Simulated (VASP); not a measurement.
# AgPt3 (Pm-3m) in VASP: notebook, part 2 of 2

VASP 6.6.1. The steps go on from the part before.

## Step 3: Relaxation of the atoms, r2SCAN

This run uses another cell than the first one, of 14.69 Å³/atom.

POSCAR

```
AgPt3
1.0
    3.8876049400      0.0000000000      0.0000000000
    0.0000000000      3.8876049400      0.0000000000
    0.0000000000      0.0000000000      3.8876049400
Ag Pt
1 3
Direct
    0.0000000000      0.0000000000      0.0000000000
    0.0000000000      0.5000000000      0.5000000000
    0.5000000000      0.0000000000      0.5000000000
    0.5000000000      0.5000000000      0.0000000000
```

INCAR.step1

```
PREC = Accurate
ENCUT = 520
ISMEAR = -1
SIGMA = 0.1
LREAL = False
LASPH = True
NELM = 60
GGA = PE
ALGO = Normal
EDIFF = 1E-4
LWAVE = True
LCHARG = False
```

INCAR.step2

```
PREC = Accurate
ENCUT = 520
EDIFF = 1E-6
ISMEAR = -1
SIGMA = 0.1
LREAL = False
LASPH = True
NELM = 60
ALGO = Normal
ISIF = 2
LWAVE = False
LCHARG = False
METAGGA = R2SCAN
LMIXTAU = True
IBRION = 2
NSW = 50
EDIFFG = -0.01
ISTART = 1
```

KPOINTS

```
regular mesh
0
Gamma
  9 9 9
```

Potentials or basis: VASP PAW PBE potentials, release 64 (Ag, Pt).

The run is started by

```
$ cat potpaw_PBE.64/Ag/POTCAR potpaw_PBE.64/Pt/POTCAR > POTCAR
$ cp INCAR.step1 INCAR
$ mpirun -np 1 vasp_std > vasp.out
$ cp INCAR.step2 INCAR
$ mpirun -np 1 vasp_std > vasp.out
```

OUTCAR:

```text
PREC = Accurate
   ENCUT = 520
   EDIFF = 1E-6
   ISMEAR = -1
   LREAL = False
   LASPH = True
   NELM = 60
   ISIF = 2
   METAGGA = R2SCAN
   IBRION = 2
   NSW = 50
   EDIFFG = -0.01
   ISTART = 1

 ion  position               nearest neighbor table
   1  0.000  0.000  0.000-   2 2.75   3 2.75   4 2.75   2 2.75   3 2.75   2 2.75   4 2.75   2 2.75
                             3 2.75   4 2.75   3 2.75   4 2.75
   2  0.000  0.500  0.500-   1 2.75   3 2.75   4 2.75   1 2.75   4 2.75   1 2.75   3 2.75   1 2.75
                             3 2.75   4 2.75   4 2.75   3 2.75
[... 855 lines left out ...]
  -------------------------------------------------------------------------------------
  Total        6.2714325      6.2714325      6.2714325     -0.0000000     -0.0000000     -0.0000000
  in kB      171.0137209    171.0137209    171.0137209     -0.0000000     -0.0000000     -0.0000000
  external PRESSURE =     171.0137209 kB  Pullay stress =       0.0000000 kB

 VOLUME and BASIS-vectors are now :
 -----------------------------------------------------------------------------
  energy-cutoff  :      520.00
  volume of cell :       58.76
      direct lattice vectors                 reciprocal lattice vectors
     3.887604940  0.000000000  0.000000000     0.257227783  0.000000000  0.000000000
     0.000000000  3.887604940  0.000000000     0.000000000  0.257227783  0.000000000
     0.000000000  0.000000000  3.887604940     0.000000000  0.000000000  0.257227783

 POSITION                                       TOTAL-FORCE (eV/Angst)
 -----------------------------------------------------------------------------------
      0.00000      0.00000      0.00000         0.000000      0.000000      0.000000
      0.00000      1.94380      1.94380         0.000000      0.000000      0.000000
      1.94380      0.00000      1.94380         0.000000      0.000000      0.000000
      1.94380      1.94380      0.00000         0.000000      0.000000      0.000000
 -----------------------------------------------------------------------------------
    total drift:                                0.000000      0.000000     -0.000000

  FREE ENERGIE OF THE ION-ELECTRON SYSTEM (eV)
  ---------------------------------------------------
  free  energy   TOTEN  =      -175.7031367399 eV

  energy  without entropy=     -175.6047244601  energy(sigma->0) =     -175.65393060

 reached required accuracy - stopping structural energy minimisation
```

It took 1.9 min on 1 thread of Intel Xeon Platinum 8488C (Sapphire Rapids), shared host; peak memory 0.19 GiB.

Results:

```yaml
Free_energy: -175.7031 eV
Pressure_after_relaxing: 17.1 GPa
Band_gap_on_the_k_mesh: zero (an odd number of electrons rules out a gap without spin polarisation)
```

Final structure:
```cif
data_structure
_symmetry_space_group_name_H-M 'P 1'
_symmetry_Int_Tables_number 1
_cell_length_a 3.8876
_cell_length_b 3.8876
_cell_length_c 3.8876
_cell_angle_alpha 90.000
_cell_angle_beta 90.000
_cell_angle_gamma 90.000
_cell_volume 58.76
loop_
_atom_site_label
_atom_site_type_symbol
_atom_site_fract_x
_atom_site_fract_y
_atom_site_fract_z
_atom_site_occupancy
Ag1 Ag 0.00000 0.00000 0.00000 1
Pt1 Pt 0.00000 0.50000 0.50000 1
Pt2 Pt 0.50000 0.00000 0.50000 1
Pt3 Pt 0.50000 0.50000 0.00000 1
```

Caveat: the relaxation stopped at its first step, so nothing moved; the PAW data sets were made with another functional, which shifts forces and pressure a little; spin-orbit coupling is left out, which moves the levels of the heavy elements.
